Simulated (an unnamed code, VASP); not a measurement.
# Cross-check of YCuAs2 between VASP and the unnamed code, part 2 of 2

One calculation is typed for both programs; each brings its own data sets and cutoff. How far apart do they land?

VASP 6.6.1 and the unnamed code.

So far. Step 2 (VASP: single point, LDA): The run ends at a pressure of -0.93 GPa, with forces up to 0.29 eV/Å.

### 3. The unnamed code: single point, LDA

Level of this step: the unnamed code beside VASP: Kohn-Sham DFT, plane waves, LDA (unnamed code).

The unnamed code runs on its default PAW (the set named soft_2) files.

The same cell, functional (in two slightly different forms), mesh and smearing now go to the unnamed code, which takes its cutoff from its data sets.

File input.yaml:

```yaml
crystal:
  lattice:
    - [7.691037516, 3.845518758, 0.0]
    - [0.0, 11.536556274, 0.0]
    - [0.0, 0.0, 9.5727569725]
  atoms:
    - { symbol: "Y", position: [0.0, 0.1666666667, 0.7637100677] }
    - { symbol: "Y", position: [0.0, 0.5, 0.7637100677] }
    - { symbol: "Y", position: [0.0, 0.8333333333, 0.7637100677] }
    - { symbol: "Y", position: [0.5, 0.3333333333, 0.7637100677] }
    - { symbol: "Y", position: [0.5, 0.6666666667, 0.7637100677] }
    - { symbol: "Y", position: [0.5, 0.0, 0.7637100677] }
    - { symbol: "Y", position: [0.25, 0.9166666667, 0.2362899323] }
    - { symbol: "Y", position: [0.25, 0.25, 0.2362899323] }
    - { symbol: "Y", position: [0.25, 0.5833333333, 0.2362899323] }
    - { symbol: "Y", position: [0.75, 0.0833333333, 0.2362899323] }
    - { symbol: "Y", position: [0.75, 0.4166666667, 0.2362899323] }
    - { symbol: "Y", position: [0.75, 0.75, 0.2362899323] }
    - { symbol: As, position: [0.25, 0.9166666667, 0.6587125563] }
    - { symbol: As, position: [0.25, 0.25, 0.6587125563] }
    - { symbol: As, position: [0.25, 0.5833333333, 0.6587125563] }
    - { symbol: As, position: [0.75, 0.0833333333, 0.6587125563] }
    - { symbol: As, position: [0.75, 0.4166666667, 0.6587125563] }
    - { symbol: As, position: [0.75, 0.75, 0.6587125563] }
    - { symbol: As, position: [0.0, 0.1666666667, 0.3412874437] }
    - { symbol: As, position: [0.0, 0.5, 0.3412874437] }
    - { symbol: As, position: [0.0, 0.8333333333, 0.3412874437] }
    - { symbol: As, position: [0.5, 0.3333333333, 0.3412874437] }
    - { symbol: As, position: [0.5, 0.6666666667, 0.3412874437] }
    - { symbol: As, position: [0.5, 0.0, 0.3412874437] }
    - { symbol: As, position: [0.25, 0.0833333333, 0.0] }
    - { symbol: As, position: [0.25, 0.4166666667, 0.0] }
    - { symbol: As, position: [0.25, 0.75, 0.0] }
    - { symbol: As, position: [0.75, 0.25, 0.0] }
    - { symbol: As, position: [0.75, 0.5833333333, 0.0] }
    - { symbol: As, position: [0.75, 0.9166666667, 0.0] }
    - { symbol: As, position: [0.0, 0.0, 0.0] }
    - { symbol: As, position: [0.0, 0.3333333333, 0.0] }
    - { symbol: As, position: [0.0, 0.6666666667, 0.0] }
    - { symbol: As, position: [0.5, 0.1666666667, 0.0] }
    - { symbol: As, position: [0.5, 0.5, 0.0] }
    - { symbol: As, position: [0.5, 0.8333333333, 0.0] }
    - { symbol: Cu, position: [0.25, 0.0833333333, 0.5] }
    - { symbol: Cu, position: [0.25, 0.4166666667, 0.5] }
    - { symbol: Cu, position: [0.25, 0.75, 0.5] }
    - { symbol: Cu, position: [0.75, 0.25, 0.5] }
    - { symbol: Cu, position: [0.75, 0.5833333333, 0.5] }
    - { symbol: Cu, position: [0.75, 0.9166666667, 0.5] }
    - { symbol: Cu, position: [0.0, 0.0, 0.5] }
    - { symbol: Cu, position: [0.0, 0.3333333333, 0.5] }
    - { symbol: Cu, position: [0.0, 0.6666666667, 0.5] }
    - { symbol: Cu, position: [0.5, 0.1666666667, 0.5] }
    - { symbol: Cu, position: [0.5, 0.5, 0.5] }
    - { symbol: Cu, position: [0.5, 0.8333333333, 0.5] }
hamiltonian:
  xc: lda
  pseudopotentials: { kind: paw }
kpoints:
  mp_grid: { grid: [3, 3, 3] }
scf:
  occupations: { method: methfessel_paxton, width: 0.2 }
  n_extra_bands: 16
output:
  forces: true
  stress: true
  eigenvalues: true
```

Launch:

```bash
$ dft run input.yaml --threads 8 --pin off --max-ram 18432MiB --backend cpu --events-out ev --progress --plain --runs-dir out
```

Numbers of over 12 decimals in the logs are rounded to 6 here.

What it wrote:

```text
scf.n_extra_bands = 16 over 360 filled bands (N_el = 720.0): the run solves 376 bands
Engine: dft, aarch64-unknown-linux-gnu
Pseudopotentials: kind: paw
Pseudopotential: Y, paw, valence charge 11, recommended cutoff 420 eV (normal), Y.paw
Pseudopotential: As, paw, valence charge 15, recommended cutoff 420 eV (normal), As.paw
Pseudopotential: Cu, paw, valence charge 19, recommended cutoff 420 eV (normal), Cu.paw
Functional definition: SPW92
  exchange = slater_x
  correlation = pw_c
Crystal: 48 atoms, lattice volume = 849.372 Å³
Basis set: ecut = 420 eV, 16571 PW (Γ)
Bands: 376, of which v1, the nominal top of the filled ones, is band 360 counted from 1 (359 counted from 0)
Symmetry: 24 space group operations
Space group: P4/nmm (ITA 129), of the structure as read, at distance tolerance 9.5e-5 Å
k-points: 10 of 27
Non-local potential: Y, projectors of the file, l = 0: 3, l = 1: 2, l = 2: 2, l = 3: 1
Non-local potential: As, projectors of the file, l = 0: 2, l = 1: 2, l = 2: 3, l = 3: 1
Non-local potential: Cu, projectors of the file, l = 0: 3, l = 1: 2, l = 2: 3, l = 3: 1
PAW form: soft (Blöchl's): semilocal exchange-correlation on the pseudo side does not see the compensation charge
PAW frozen core: Y, regenerated for the run's functional, and the local potential with it (the file was generated under x = pbe(κ = 0.804, μ = 0.219515), c = pbe(β = 0.066725))
PAW frozen core: As, regenerated for the run's functional, and the local potential with it (the file was generated under x = pbe(κ = 0.804, μ = 0.219515), c = pbe(β = 0.066725))
PAW frozen core: Cu, regenerated for the run's functional, and the local potential with it (the file was generated under x = pbe(κ = 0.804, μ = 0.219515), c = pbe(β = 0.066725))
PAW one-centre angular grid: Y, 590 points (default); XC on 64 Gauss nodes
PAW one-centre angular grid: As, 590 points (default); XC on 64 Gauss nodes
PAW one-centre angular grid: Cu, 590 points (default); XC on 64 Gauss nodes
Initial density: superposition of atomic densities (neutral atoms: chi_scale 0, normalization atom), corrected by the library's trained network
Initial wavefunctions: pseudopotential atomic-orbital guess
Functional: x = slater, c = lda
SCF iter   1: F=—  HF=-238226.694315 eV  |F-HF|=—  |Δ(HF+E_count)|=         —  Δρ=8.43e-3  dr2=8.60e-1  ethr=1.77e-3  ⟨swp⟩=5.4  Hψ=13982  notcnv=0
preconditioner: auto → Kerker (q_TF=auto, 2.654 Å⁻¹)  [metal: Δε(μ)=0.061 eV  Ē_g=9.563 eV  σ=0.200 eV  W_gap=0.26  n_scr=268 (ndim 8)  ℏωp=24.2 eV  f_vac=0.000  D(μ)=8.46/eV (n_scr^D=32)]
SCF iter   2: F=—  HF=-238226.635810 eV  |F-HF|=—  |Δ(HF+E_count)|=   5.85e-2  S|Δr|=    0.00e0  Δρ=6.07e-3  dr2=9.33e-1  ethr=1.20e-4  ⟨swp⟩=2.0  Hψ=5928  notcnv=0  defer=1
SCF iter   3: F=—  HF=-238226.578248 eV  |F-HF|=—  |Δ(HF+E_count)|=   5.76e-2  S|Δr|=    0.00e0  Δρ=3.65e-3  dr2=3.49e-1  ethr=1.20e-4  ⟨swp⟩=2.0  Hψ=4772  notcnv=0  defer=1
SCF iter   4: F=—  HF=-238226.533003 eV  |F-HF|=—  |Δ(HF+E_count)|=   4.52e-2  S|Δr|=    0.00e0  Δρ=9.28e-4  dr2=9.85e-2  ethr=4.85e-5  ⟨swp⟩=2.0  Hψ=4793  notcnv=0  defer=1
SCF iter   5: F=—  HF=-238226.521547 eV  |F-HF|=—  |Δ(HF+E_count)|=   1.15e-2  S|Δr|=    0.00e0  Δρ=5.63e-4  dr2=9.69e-3  ethr=1.37e-5  ⟨swp⟩=2.0  Hψ=4292  notcnv=0  defer=1
SCF iter   6: F=—  HF=-238226.519747 eV  |F-HF|=—  |Δ(HF+E_count)|=   1.80e-3  S|Δr|=    0.00e0  Δρ=1.97e-4  dr2=6.91e-4  ethr=1.35e-6  ⟨swp⟩=2.0  Hψ=7696  notcnv=0
SCF iter   7: F=—  HF=-238226.519635 eV  |F-HF|=—  |Δ(HF+E_count)|=   1.12e-4  S|Δr|=    0.00e0  Δρ=1.73e-4  dr2=2.22e-4  ethr=9.59e-8  ⟨swp⟩=2.0  Hψ=6702  notcnv=0
SCF iter   8: F=—  HF=-238226.519601 eV  |F-HF|=—  |Δ(HF+E_count)|=   3.44e-5  S|Δr|=    0.00e0  Δρ=4.77e-5  dr2=2.61e-5  ethr=3.09e-8  ⟨swp⟩=3.0  Hψ=7161  notcnv=0
SCF iter   9: F=—  HF=-238226.519898 eV  |F-HF|=—  |Δ(HF+E_count)|=   2.97e-4  S|Δr|=    0.00e0  Δρ=1.33e-5  dr2=1.42e-6  ethr=3.63e-9  ⟨swp⟩=2.0  Hψ=6108  notcnv=0
SCF iter  10: F=—  HF=-238226.519898 eV  |F-HF|=—  |Δ(HF+E_count)|=   3.67e-8  S|Δr|=    0.00e0  Δρ=1.19e-5  dr2=9.97e-7  ethr=1.98e-10  ⟨swp⟩=2.0  Hψ=6098  notcnv=0
SCF iter  11: F=—  HF=-238226.519898 eV  |F-HF|=—  |Δ(HF+E_count)|=   2.63e-8  S|Δr|=    0.00e0  Δρ=4.77e-6  dr2=1.64e-7  ethr=1.38e-10  ⟨swp⟩=2.0  Hψ=4894  notcnv=0
SCF iter  12: F=-238226.519898 eV  HF=-238226.519898 eV  |F-HF|=3.14e-9  |Δ(HF+E_count)|=   3.18e-8  S|Δr|=    0.00e0  Δρ=9.18e-7  dr2=7.86e-9  ethr=1.39e-11  ⟨swp⟩=7.4  Hψ=15161  notcnv=0
SCF 1 converged in 12 iterations: F = -238226.519898 eV  dr2 = 7.86e-9
  greatest PAW one-centre occupation: 1.000 electrons in one spin orbital (limit 2), on the Cu atom at site 47 (counted from 0), in its partial waves of l = 0
SCF converged after 12 iterations
Stability not checked: this state was not tested for a lower state beside it, because cold or Methfessel-Paxton smearing, or corrected tetrahedra, fill the levels in a way that the test cannot read (fill_not_monotonic; see scf.lower_state_search)
Free energy (F): -238226.519898 eV
Harris-Foulkes:  -238226.519898 eV  (|F-HF|=3.14e-9)
Internal energy: -238226.536529 eV  (E = F + TS)
E sigma→0 (E₀):  -238226.524056 eV
Entropy (-TS):   0.016631 eV (0.346 meV/atom)
Fermi energy:    13.739206 eV
Step filling:    the computed levels leave a gap of 0.0304 eV = 0.2 smearing widths at the electron count; against every level under it full and every level over it empty, smearing changes F+E_penalty+E_count by +5.877 meV and its σ→0 estimate by +1.719 meV
--- Per-component energies (eV) ---
  E_band       = -10276.474145
  E_kinetic    = 9841.431576
  E_local      = -118454.969990  (includes V_loc(G=0)·N_el)
  E_nonlocal   = -10557.243909
  E_hartree    = 57677.602331
  E_xc         = -5078.792268
  E_vxc        = -5750.131290  (∫ρ·V_xc dr)
  E_paw        = -93929.901037  (= ΣΔE_a)
  E_vpaw       = -710.738878  (= ΣTr[D̂ρ^β])
  E_aug_tail   = 0.002820  (compensation charges beyond the density's cutoff)
  E_ewald      = -77783.822523
  E_core_change = 59.156472  (= ΣΔE_core)
  E_smearing   = 0.016631  (= −TS)
  E_closure    = 0.000000  (closes the sum)
  Σ components = -238226.519898   (vs F -238226.519898, Δ=0.00e0)
--- Forces (eV/Å), atoms counted from 1 ---
  atom   1  Y      0.00000000     0.00000000    -0.29746647
  atom   2  Y      0.00000000     0.00000000    -0.29746647
  atom   3  Y      0.00000000     0.00000000    -0.29746647
  atom   4  Y      0.00000000     0.00000000    -0.29746647
  atom   5  Y      0.00000000     0.00000000    -0.29746647
  atom   6  Y      0.00000000     0.00000000    -0.29746647
  atom   7  Y     -0.00000000    -0.00000000     0.29746647
  atom   8  Y     -0.00000000    -0.00000000     0.29746647
  atom   9  Y     -0.00000000    -0.00000000     0.29746647
  atom  10  Y     -0.00000000    -0.00000000     0.29746647
  atom  11  Y     -0.00000000    -0.00000000     0.29746647
  atom  12  Y     -0.00000000    -0.00000000     0.29746647
  atom  13  As    -0.00000000    -0.00000000     0.03081454
  atom  14  As    -0.00000000    -0.00000000     0.03081454
  atom  15  As    -0.00000000    -0.00000000     0.03081454
  atom  16  As    -0.00000000    -0.00000000     0.03081454
  atom  17  As    -0.00000000    -0.00000000     0.03081454
  atom  18  As    -0.00000000    -0.00000000     0.03081454
  atom  19  As     0.00000000     0.00000000    -0.03081454
  atom  20  As     0.00000000     0.00000000    -0.03081454
  atom  21  As     0.00000000     0.00000000    -0.03081454
  atom  22  As     0.00000000     0.00000000    -0.03081454
  atom  23  As     0.00000000     0.00000000    -0.03081454
  atom  24  As     0.00000000     0.00000000    -0.03081454
[...]
atom  41  Cu     0.00000000     0.00000000    -0.00810791
  atom  42  Cu     0.00000000     0.00000000    -0.00810791
  atom  43  Cu     0.00000000    -0.00000000     0.00810791
  atom  44  Cu     0.00000000    -0.00000000     0.00810791
  atom  45  Cu    -0.00000000    -0.00000000     0.00810791
  atom  46  Cu     0.00000000    -0.00000000     0.00810791
  atom  47  Cu     0.00000000    -0.00000000     0.00810791
  atom  48  Cu    -0.00000000    -0.00000000     0.00810791
  max |Σ_I F_I| component: 2.08e-16 eV/Å
--- Stress (GPa, compression-positive) ---
       -1.735199       0.288082      -0.000000
        0.288082      -1.150507       0.000000
       -0.000000       0.000000       0.575747
  P = ⅓ Tr σ = -0.7700 GPa (-7.700 kbar)
--- Band table (eV; the first three rows and the last of 10) ---
  k-point 0: bands = [... 356 lower, 13.1430, 13.1430, 13.1743, 13.1743, 14.0133, 14.0133, 14.1032, 14.2662, ... 12 higher]
  k-point 1: bands = [... 356 lower, 13.1564, 13.1564, 13.5605, 13.5605, 13.9295, 14.1540, 14.1540, 14.3112, ... 12 higher]
  k-point 2: bands = [... 356 lower, 13.1783, 13.4895, 13.6528, 13.9511, 14.0638, 14.1999, 14.5395, 15.0461, ... 12 higher]
  k-point 9: bands = [... 356 lower, 13.2489, 13.2987, 13.3709, 13.4905, 13.5217, 14.0256, 14.2335, 14.7013, ... 12 higher]
```

It took 89 s on 8 threads of Arm Neoverse N1, shared host; peak memory 12 GiB; 12 min of CPU time.

The run ends at a pressure of -0.77 GPa, with forces up to 0.30 eV/Å.

### 4. Side by side

Known differences besides the PAW data sets themselves: the two LDA forms differ slightly; the data sets hold 720 valence electrons in the unnamed code (default PAW (the set named soft_2) files) and 384 in VASP; the cutoff is 420 eV in the unnamed code and 300 eV in VASP (PREC = Normal, projectors in real space); the unnamed code makes its cores anew for this functional, VASP keeps those of its LDA data sets. Total energies have different zeros and are not compared.

The two programs side by side:

```csv
quantity,unnamed code,VASP,difference
pressure (GPa),-0.77,-0.93,+0.16
```

Forces on 10 of the 48 atoms, picked by the larger force of the two programs (eV/Å; atoms numbered as in POSCAR):

```csv
atom,"unnamed code x, y, z","VASP x, y, z"
Y2,"0.000, 0.000, -0.297","0.000, 0.000, -0.292"
Y3,"0.000, 0.000, -0.297","0.000, 0.000, -0.292"
Y4,"0.000, 0.000, -0.297","0.000, 0.000, -0.292"
Y5,"0.000, 0.000, -0.297","0.000, 0.000, -0.292"
Y6,"0.000, 0.000, -0.297","0.000, 0.000, -0.292"
Y7,"0.000, 0.000, 0.297","0.000, 0.000, 0.292"
Y8,"0.000, 0.000, 0.297","0.000, 0.000, 0.292"
Y9,"0.000, 0.000, 0.297","0.000, 0.000, 0.292"
Y10,"0.000, 0.000, 0.297","0.000, 0.000, 0.292"
Y12,"0.000, 0.000, 0.297","0.000, 0.000, 0.292"
```

The forces differ by 14 meV/Å r.m.s., which is 16.2 % of the r.m.s. force of 0.09 eV/Å (both taken over all components). The unnamed code's pressure holds a Pulay correction of 0.04 GPa; VASP's holds none.

### 5. Further runs

The difference is large enough to ask for its cause, so further runs change the set-up of one program at a time, as the table lists.

```csv
run,r.m.s. force difference (meV/Å)
as above,14
"cores kept as stored, as VASP does, whose cores stay as stored",14
```

The further unnamed-code run took 87 s on 8 threads of Arm Neoverse N1, shared host.

### 6. Summary of results

```yaml
r_m_s_force_difference_single_point_lda: 14 meV/Å
```

**Reading.** The r.m.s. force difference is 14 meV/Å (single point, LDA), beyond the 12 meV/Å picked in this series as the mark of a large difference. For single point, LDA: no further run halves the r.m.s. force difference; only the unnamed code's side was varied. 2 further runs on this material are not shown. Differences of this kind measure data sets and numerical settings, not the functional's error against experiment.

[Lines on the potential files, build, host, timing and source positions are cut from VASP's logs without a mark.]

[Logs are printed without paths, hosts, clocks, repeated set-up lines and the standing remarks that a program may print on its own settings, such as how far it seeks lower states.]

[Hosts, paths, dates, database ids (printed as entryN), source tags and the programs' standing remarks are cut or masked in the printed files.]
